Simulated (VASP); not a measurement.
# YCu (Pm-3m) in VASP: further runs

YCu is run at these levels: PBEsol; tasks: single point.

Program: VASP 6.6.1. These are calculated values, not measurements. Logs are shortened: lines on timing, memory, paths and dates and some standing lists are left out, and cuts for length are marked.

## Step 1: The cell of the first run

Symmetry: Pm-3m, No. 221, cubic system. The conventional cell has a = 3.458 Å, b = 3.458 Å, c = 3.458 Å, α = 90.00°, β = 90.00°, γ = 90.00°. Within 3.9 Å of Y (site symmetry m-3m) lie 8 Cu at 2.99 Å and 6 Y at 3.46 Å. Cu (site symmetry m-3m) has 8 Y at 2.99 Å and 6 Cu at 3.46 Å within 3.9 Å.

## Step 2: Single point, PBEsol, collinear spin, zero start

INCAR

```
PREC     = Accurate       # precision mode
ENCUT    = 520            # plane-wave cutoff, eV
EDIFF    = 1E-6           # SCF threshold, eV
ISMEAR   = -1             # smearing method
SIGMA    = 0.05           # smearing width, eV
LREAL    = F              # projectors in reciprocal space
LASPH    = T              # aspherical terms in the spheres
NELM     = 150            # most SCF steps
ALGO     = Normal         # electronic algorithm
ISIF     = 2              # what is computed and relaxed
LWAVE    = F              # write WAVECAR
LCHARG   = F              # write CHGCAR
ISPIN    = 2              # spin polarisation
MAGMOM   = 0 0            # initial moments
LORBIT   = 11             # projections on sites
NUPDOWN  = 0.0            # fixed moment
LMAXMIX  = 4              # l up to which the mixer works
GGA      = PS             # functional
NBANDS   = 22             # bands
```

KPOINTS

```
Automatic mesh
0
Gamma
  11 11 11
```

POSCAR

```
YCu
1.0
    3.4581153900      0.0000000000      0.0000000000
    0.0000000000      3.4581153900      0.0000000000
    0.0000000000      0.0000000000      3.4581153900
Y Cu
1 1
Direct
    0.0000000000      0.0000000000      0.0000000000
    0.5000000000      0.5000000000      0.5000000000
```

Potentials or basis: VASP PAW PBE potentials, release 64 (Y_sv, Cu).

On the command line:

```console
> cat potpaw_PBE.64/Y_sv/POTCAR potpaw_PBE.64/Cu/POTCAR > POTCAR
> mpirun -np 1 vasp_std > vasp.out
```

OUTCAR:

```text
PREC = Accurate
   ENCUT = 520
   EDIFF = 1E-6
   ISMEAR = -1
   LREAL = F
   LASPH = T
   NELM = 150
   ISIF = 2
   ISPIN = 2
   LORBIT = 11
   NUPDOWN = 0.0
   GGA = PS

 ion  position               nearest neighbor table
   1  0.000  0.000  0.000-   2 2.99   2 2.99   2 2.99   2 2.99   2 2.99   2 2.99   2 2.99   2 2.99

   2  0.500  0.500  0.500-   1 2.99   1 2.99   1 2.99   1 2.99   1 2.99   1 2.99   1 2.99   1 2.99

  LATTYP: Found a simple cubic cell.
 ALAT       =     3.4581153900

  Lattice vectors:

 A1 = (   3.4581153900,   0.0000000000,   0.0000000000)
 A2 = (   0.0000000000,   3.4581153900,   0.0000000000)
 A3 = (   0.0000000000,   0.0000000000,   3.4581153900)

Analysis of symmetry for initial positions (statically):
=====================================================================
 Subroutine PRICEL returns:
 Original cell was already a primitive cell.

 Routine SETGRP: Setting up the symmetry group for a
 simple cubic supercell.

 Subroutine GETGRP returns: Found 48 space group operations
 (whereof 48 operations were pure point group operations)
 out of a pool of 48 trial point group operations.

The static configuration has the point symmetry O_h .

Analysis of symmetry for dynamics (positions and initial velocities):
=====================================================================
 Subroutine PRICEL returns:
 Original cell was already a primitive cell.

 Routine SETGRP: Setting up the symmetry group for a
 simple cubic supercell.

 Subroutine GETGRP returns: Found 48 space group operations
 (whereof 48 operations were pure point group operations)
 out of a pool of 48 trial point group operations.

The dynamic configuration has the point symmetry O_h .

Analysis of structural, dynamic, and magnetic symmetry:
=====================================================================
 Subroutine PRICEL returns:
 Original cell was already a primitive cell.

 Routine SETGRP: Setting up the symmetry group for a
 simple cubic supercell.

 Subroutine GETGRP returns: Found 48 space group operations
 (whereof 48 operations were pure point group operations)
 out of a pool of 48 trial point group operations.

The overall configuration has the point symmetry O_h .

 Subroutine INISYM returns: Found 48 space group operations
 (whereof 48 operations are pure point group operations),
 and found     1 'primitive' translations

----------------------------------------------------------------------------------------

                                     Primitive cell

  volume of cell :      41.3541

  direct lattice vectors                    reciprocal lattice vectors
     3.458115390  0.000000000  0.000000000     0.289174850  0.000000000  0.000000000
     0.000000000  3.458115390  0.000000000     0.000000000  0.289174850  0.000000000
     0.000000000  0.000000000  3.458115390     0.000000000  0.000000000  0.289174850

  length of vectors
     3.458115390  3.458115390  3.458115390     0.289174850  0.289174850  0.289174850

  position of ions in fractional coordinates (direct lattice)
     0.000000000  0.000000000  0.000000000
     0.500000000  0.500000000  0.500000000

  ion indices of the primitive-cell ions
   primitive index   ion index
                 1           1
                 2           2

----------------------------------------------------------------------------------------

 KPOINTS: Automatic mesh

Automatic generation of k-mesh.
 Grid dimensions read from file:
 generate k-points for:   11   11   11

 Generating k-lattice:

  Cartesian coordinates                     Fractional coordinates (reciprocal lattice)
     0.026288623  0.000000000  0.000000000     0.090909091  0.000000000  0.000000000
     0.000000000  0.026288623  0.000000000     0.000000000  0.090909091  0.000000000
     0.000000000  0.000000000  0.026288623     0.000000000  0.000000000  0.090909091

  Length of vectors
     0.026288623  0.026288623  0.026288623

  Shift w.r.t. Gamma in fractional coordinates (k-lattice)
     0.000000000  0.000000000  0.000000000

 Subroutine IBZKPT returns following result:
 ===========================================

 Found     56 irreducible k-points:

 Following reciprocal coordinates:
            Coordinates               Weight
  0.000000  0.000000  0.000000      1.000000
  0.090909  0.000000  0.000000      6.000000
  0.181818  0.000000  0.000000      6.000000
  0.272727  0.000000  0.000000      6.000000
  0.363636  0.000000  0.000000      6.000000
  0.454545  0.000000  0.000000      6.000000
[... 16 lines left out ...]
  0.181818  0.090909  0.090909     24.000000
  0.272727  0.090909  0.090909     24.000000
 [... further k-points ...]
   k-points           NKPTS =     56   k-points in BZ     NKDIM =     56   number of bands    NBANDS=     22
   number of dos      NEDOS =    301   number of ions     NIONS =      2
   total plane-waves  NPLWV =  21952
   dimension x,y,z NGX =    28 NGY =   28 NGZ =   28
   dimension x,y,z NGXF=    56 NGYF=   56 NGZF=   56
   ions per type =               1   1
   NGX,Y,Z   is equivalent  to a cutoff of  13.46, 13.46, 13.46 a.u.
   NGXF,Y,Z  is equivalent  to a cutoff of  26.92, 26.92, 26.92 a.u.
 SYSTEM =  unknown system
   PREC   = accura    normal or accurate (medium, high low for compatibility)
   ISTART =      0    job   : 0-new  1-cont  2-samecut
   ICHARG =      2    charge: 1-file 2-atom 10-const
   ISPIN  =      2    spin polarized calculation?
   LNONCOLLINEAR =      F non collinear calculations
   LSORBIT =      F    spin-orbit coupling
   LASPH  =      T    aspherical Exc in radial PAW
   ENCUT  =  520.0 eV  38.22 Ry    6.18 a.u.   6.43  6.43  6.43*2*pi/ulx,y,z
   NELM   =    150;   NELMIN=  2; NELMDL= -5     # of ELM steps
   EDIFF  = 0.1E-05   stopping-criterion for ELM
   LREAL  =      F    real-space projection
   EDIFFG = 0.1E-04   stopping-criterion for IOM
   NSW    =      0    number of steps for IOM
   IBRION =     -1    ionic relax: 0-MD 1-quasi-New 2-CG
   NFREE  =      0    steps in history (QN), initial steepest desc. (CG)
   ISIF   =      2    stress and relaxation
   ISYM   =      2    0-nonsym 1-usesym 2-fastsym
   POTIM  = 0.5000    time-step for ionic-motion
   TEBEG  =    0.0;   TEEND  =   0.0 temperature during run
   PSTRESS=    0.0 pullay stress
   NELECT =      22.0000    total number of electrons
   NUPDOWN=       0.0000    fix difference up-down
   EMIN   =  10.00;   EMAX   =-10.00  energy-range for DOS
   EFERMI =   0.00;   METHOD = LEGACY
   ISMEAR =    -1;   SIGMA  =   0.05  broadening in eV -4-tet -1-fermi 0-gaus
   EFERMI_NEDOS =   21; number of points for ismear=-14 and -15
   IALGO  =     38    algorithm
   IMIX   =      4    mixing-type and parameters
     AMIX     =   0.40;   BMIX     =  1.00
     AMIX_MAG =   1.60;   BMIX_MAG =  1.00
  volume/ion in A,a.u.               =      20.68       139.54
  Fermi-wavevector in a.u.,A,eV,Ry     =   1.326507  2.506735 23.941098  1.759621
  Thomas-Fermi vector in A             =   2.455889
   LORBIT       =     11    0 simple, 1 ext, 2 COOP (PROOUT), +10 PAW based schemes
   GGA     = PS    functional components
   LHFCALC =     F    Hartree Fock is set to
   AEXX    =    0.0000 exact exchange contribution
   IVDW    =     0    specifies the selected vdW correction
   LEPSILON=     F    determine dielectric tensor
   LRPA    =     F    only Hartree local field effects (RPA)
 spin polarized calculation
  energy-cutoff  :      520.00
  volume of cell :       41.35
 maximum number of plane-waves:      1141
 NGX is ok and might be reduce to    28
   NGX = 13   NGY = 13   NGZ = 13

 number of electron      22.0000018 magnetization       0.0000000

 number of electron      22.0000018 magnetization      -0.0000000

 Free energy of the ion-electron system (eV)
  ---------------------------------------------------
  ext. energy  EPLUGINS =         0.00000000
  ---------------------------------------------------
  free energy    TOTEN  =       -11.57313326 eV

  energy without entropy =      -11.56075693  energy(sigma->0) =      -11.56694509

 E-fermi :   4.6514     XC(G=0): -10.8493

 val. band max:        4.6073670847   @ k =   0.4545   0.3636   0.1818
 cond. band min:       4.6843487385   @ k =   0.2727   0.1818   0.0909
 fundamental gap:      0.0769816538
 Fermi energy:         4.6513617000

 spin component 1

 k-point     1 :       0.0000    0.0000    0.0000
  band No.  band energies     occupation
      1     -37.9302      1.00000
      2     -17.7528      1.00000
      3     -17.7528      1.00000
      4     -17.7528      1.00000
      5      -1.8894      1.00000
      6       1.0240      1.00000
[... 14 lines left out ...]
     21      18.3260      0.00000
     22      19.4976      0.00000

 k-point     2 :       0.0909    0.0000    0.0000
  band No.  band energies     occupation
      1     -37.9274      1.00000
      2     -17.7912      1.00000
      3     -17.7496      1.00000
      4     -17.7496      1.00000
      5      -1.7507      1.00000
      6       1.0528      1.00000
[... 14 lines left out ...]
     21      18.6661      0.00000
     22      19.6983      0.00000

 k-point     3 :       0.1818    0.0000    0.0000
  band No.  band energies     occupation
      1     -37.9197      1.00000
      2     -17.8928      1.00000
      3     -17.7412      1.00000
      4     -17.7412      1.00000
      5      -1.3500      1.00000
      6       1.1322      1.00000
[... 14 lines left out ...]
     21      20.0036      0.00000
     22      20.1527      0.00000
[... 476 lines left out ...]
 k-point    23 :       0.1818    0.0909    0.0909
  band No.  band energies     occupation
      1     -37.9141      1.00000
      2     -17.8852      1.00000
      3     -17.7775      1.00000
      4     -17.7727      1.00000
      5      -1.0992      1.00000
      6       1.1930      1.00000
[... 14 lines left out ...]
     21      19.0942      0.00000
     22      20.2233      0.00000

 k-point    24 :       0.2727    0.0909    0.0909
  band No.  band energies     occupation
      1     -37.9042      1.00000
      2     -18.0133      1.00000
      3     -17.7652      1.00000
      4     -17.7612      1.00000
      5      -0.5107      1.00000
      6       1.2835      1.00000
[... 14 lines left out ...]
     21      19.0567      0.00000
     22      20.3710      0.00000

 [... further k-points ...]

 spin component 2

 k-point     1 :       0.0000    0.0000    0.0000
  band No.  band energies     occupation
      1     -37.9302      1.00000
      2     -17.7528      1.00000
      3     -17.7528      1.00000
      4     -17.7528      1.00000
      5      -1.8894      1.00000
      6       1.0240      1.00000
[... 14 lines left out ...]
     21      18.3260      0.00000
     22      19.4976      0.00000

 k-point     2 :       0.0909    0.0000    0.0000
  band No.  band energies     occupation
      1     -37.9274      1.00000
      2     -17.7912      1.00000
      3     -17.7496      1.00000
      4     -17.7496      1.00000
      5      -1.7507      1.00000
      6       1.0528      1.00000
[... 14 lines left out ...]
     21      18.6661      0.00000
     22      19.6983      0.00000

 k-point     3 :       0.1818    0.0000    0.0000
  band No.  band energies     occupation
      1     -37.9197      1.00000
      2     -17.8928      1.00000
      3     -17.7412      1.00000
      4     -17.7412      1.00000
      5      -1.3500      1.00000
      6       1.1322      1.00000
[... 14 lines left out ...]
     21      20.0042      0.00000
     22      20.1527      0.00000
[... 476 lines left out ...]
 k-point    23 :       0.1818    0.0909    0.0909
  band No.  band energies     occupation
      1     -37.9141      1.00000
      2     -17.8852      1.00000
      3     -17.7775      1.00000
      4     -17.7727      1.00000
      5      -1.0992      1.00000
      6       1.1930      1.00000
[... 14 lines left out ...]
     21      19.0942      0.00000
     22      20.2233      0.00000

 k-point    24 :       0.2727    0.0909    0.0909
  band No.  band energies     occupation
      1     -37.9042      1.00000
      2     -18.0133      1.00000
      3     -17.7652      1.00000
      4     -17.7612      1.00000
      5      -0.5107      1.00000
      6       1.2835      1.00000
[... 14 lines left out ...]
     21      19.0567      0.00000
     22      20.3710      0.00000

 [... further k-points ...]
[... 5 lines left out ...]
  --------------------------------------------------------------------------------------
  -------------------------------------------------------------------------------------
  Total       -0.6223409     -0.6223409     -0.6223409     -0.0000000      0.0000000      0.0000000
  in kB      -24.1112928    -24.1112928    -24.1112928     -0.0000000      0.0000000      0.0000000
  external PRESSURE =     -24.1112928 kB  Pullay stress =       0.0000000 kB

 VOLUME and BASIS-vectors are now :
 -----------------------------------------------------------------------------
  energy-cutoff  :      520.00
  volume of cell :       41.35
      direct lattice vectors                 reciprocal lattice vectors
     3.458115390  0.000000000  0.000000000     0.289174850  0.000000000  0.000000000
     0.000000000  3.458115390  0.000000000     0.000000000  0.289174850  0.000000000
     0.000000000  0.000000000  3.458115390     0.000000000  0.000000000  0.289174850

 POSITION                                       TOTAL-FORCE (eV/Angst)
 -----------------------------------------------------------------------------------
      0.00000      0.00000      0.00000         0.000000      0.000000      0.000000
      1.72906      1.72906      1.72906         0.000000      0.000000      0.000000
 -----------------------------------------------------------------------------------
    total drift:                                0.000000      0.000000      0.000000

  FREE ENERGIE OF THE ION-ELECTRON SYSTEM (eV)
  ---------------------------------------------------
  free  energy   TOTEN  =       -11.5731332575 eV

  energy  without entropy=      -11.5607569274  energy(sigma->0) =      -11.56694509

 total charge

# of ion       s       p       d       f       tot
--------------------------------------------------
    1        2.266   6.323   0.954   0.027   9.569
    2        0.537   0.294   9.113   0.000   9.944
--------------------------------------------------
tot          2.802   6.617  10.068   0.027  19.514

 magnetization (x)

# of ion       s       p       d       f       tot
--------------------------------------------------
    1       -0.000   0.000  -0.000   0.000  -0.000
    2       -0.000  -0.000  -0.000   0.000  -0.000
--------------------------------------------------
tot         -0.000   0.000  -0.000   0.000  -0.000
```

It took 59 s on 1 thread of Intel Xeon 6975P-C (Granite Rapids), shared host; peak memory 0.24 GiB.

What came out:

| Quantity | Value |
| --- | --- |
| Free energy | -11.5731 eV |
| Pressure | -2.4 GPa |
| Net moment | 0.00 μB per cell |
| Valence electrons inside the program's atomic spheres | Y 9.57; Cu 9.94 |

Caveat: the PAW data sets were made with another functional, which shifts forces and pressure a little; the total moment is fixed, so each spin has its own Fermi level.

## Step 3: Single point, PBEsol, collinear spin

INCAR

```
ALGO     = Normal         # electronic algorithm
EDIFF    = 1E-7           # SCF threshold, eV
ENCUT    = 520            # plane-wave cutoff, eV
GGA      = PS             # functional
ISIF     = 2              # what is computed and relaxed
ISMEAR   = -1             # smearing method
ISPIN    = 2              # spin polarisation
LASPH    = T              # aspherical terms in the spheres
LCHARG   = F              # write CHGCAR
LMAXMIX  = 4              # l up to which the mixer works
LORBIT   = 11             # projections on sites
LREAL    = F              # projectors in reciprocal space
LWAVE    = F              # write WAVECAR
MAGMOM   = 0.05 0.05      # initial moments
NBANDS   = 22             # bands
NELM     = 150            # most SCF steps
NUPDOWN  = 0.1            # fixed moment
PREC     = Accurate       # precision mode
SIGMA    = 0.05           # smearing width, eV
```

KPOINTS

```
k-points
0
Gamma
  11 11 11
```

POSCAR is that of step 2.

Potentials or basis: VASP PAW PBE potentials, release 64 (Y_sv, Cu).

On the command line:

```console
> cat potpaw_PBE.64/Y_sv/POTCAR potpaw_PBE.64/Cu/POTCAR > POTCAR
> mpirun -np 1 vasp_std > vasp.out
```

Run time: 57 s. Hardware: 1 thread of Intel Xeon 6975P-C (Granite Rapids), shared host; peak memory 0.24 GiB.

It converged, with:

| Property | Result |
| --- | --- |
| Free energy | -11.5710 eV |
| Pressure | -2.1 GPa |
| Net moment | 0.10 μB per cell |
| Site moments | Y +0.05; Cu +0.02 μB |
| Valence electrons inside the program's atomic spheres | Y 9.57; Cu 9.94 |

Caveat: the PAW data sets were made with another functional, which shifts forces and pressure a little; the total moment is fixed, so each spin has its own Fermi level.

## Step 4: Single point, PBEsol, collinear spin

INCAR, as its differences from that of step 3:

```diff
@@ -1,3 +1,3 @@
 ALGO     = Normal         # electronic algorithm
-EDIFF    = 1E-7           # SCF threshold, eV
+EDIFF    = 1E-6           # SCF threshold, eV
 ENCUT    = 520            # plane-wave cutoff, eV
@@ -13,6 +13,6 @@
 LWAVE    = F              # write WAVECAR
-MAGMOM   = 0.05 0.05      # initial moments
+MAGMOM   = 0.15 0.15      # initial moments
 NBANDS   = 22             # bands
 NELM     = 150            # most SCF steps
-NUPDOWN  = 0.1            # fixed moment
+NUPDOWN  = 0.3            # fixed moment
 PREC     = Accurate       # precision mode
```

KPOINTS is that of step 3.

POSCAR is that of step 3.

On the command line:

```console
> cat potpaw_PBE.64/Y_sv/POTCAR potpaw_PBE.64/Cu/POTCAR > POTCAR
> mpirun -np 1 vasp_std > vasp.out
```

Run time: 52 s. Hardware: 1 thread of Intel Xeon 6975P-C (Granite Rapids), shared host; peak memory 0.25 GiB.

It converged, with:

| Quantity | Value |
| --- | --- |
| Free energy | -11.5496 eV |
| Pressure | -2.1 GPa |
| Net moment | 0.30 μB per cell |
| Site moments | Y +0.14; Cu +0.06 μB |
| Valence electrons inside the program's atomic spheres | Y 9.57; Cu 9.94 |

Caveat: the PAW data sets were made with another functional, which shifts forces and pressure a little; the total moment is fixed, so each spin has its own Fermi level.

## Step 5: Single point, PBEsol, collinear spin

INCAR

```
SYSTEM = YCu
ALGO = Normal ; EDIFF = 1E-7
ENCUT = 520 ; GGA = PS
ISIF = 2 ; ISMEAR = -1
ISPIN = 2 ; LASPH = .True.
LCHARG = .False. ; LMAXMIX = 4
LORBIT = 11 ; LREAL = .False.
LWAVE = .False. ; MAGMOM = 0.5 0.5
NBANDS = 22 ; NELM = 150
NUPDOWN = 1.0 ; PREC = Accurate
SIGMA = 0.05
```

KPOINTS

```
k-points
0
Gamma
  11 11 11
  0 0 0
```

POSCAR is that of step 4.

On the command line:

```console
> cat potpaw_PBE.64/Y_sv/POTCAR potpaw_PBE.64/Cu/POTCAR > POTCAR
> mpirun -np 1 vasp_std > vasp.out
```

Run time: 60 s. Hardware: 1 thread of Intel Xeon 6975P-C (Granite Rapids), shared host; peak memory 0.24 GiB.

It converged, with:

- Free energy: -11.3368 eV
- Pressure: -1.4 GPa
- Net moment: 1.00 μB per cell
- Site moments: Y +0.50; Cu +0.16 μB
- Valence electrons inside the program's atomic spheres: Y 9.60; Cu 9.94

Caveat: the PAW data sets were made with another functional, which shifts forces and pressure a little; the total moment is fixed, so each spin has its own Fermi level.

## Step 6: Summary

| spin | fixed moment (μB) | pressure (GPa) | moment (μB) |
| --- | --- | --- | --- |
| collinear, zero start | 0.0 | -2.4 | 0.00 |
| collinear | 0.1 | -2.1 | 0.10 |
| collinear | 0.3 | -2.1 | 0.30 |
| collinear | 1.0 | -1.4 | 1.00 |

Alike in all rows: task single point; level PBEsol; potentials or basis VASP PAW PBE potentials, release 64 (Y_sv, Cu); cell as given; k mesh 11 × 11 × 11; cutoff (eV) 520; smearing fermi-dirac 0.05 eV.

Caveats: the PAW data sets were made with another functional, which shifts forces and pressure a little; the total moment is fixed, so each spin has its own Fermi level.

Total energies depend on the potentials used, so only differences within one code and one set of settings carry meaning.
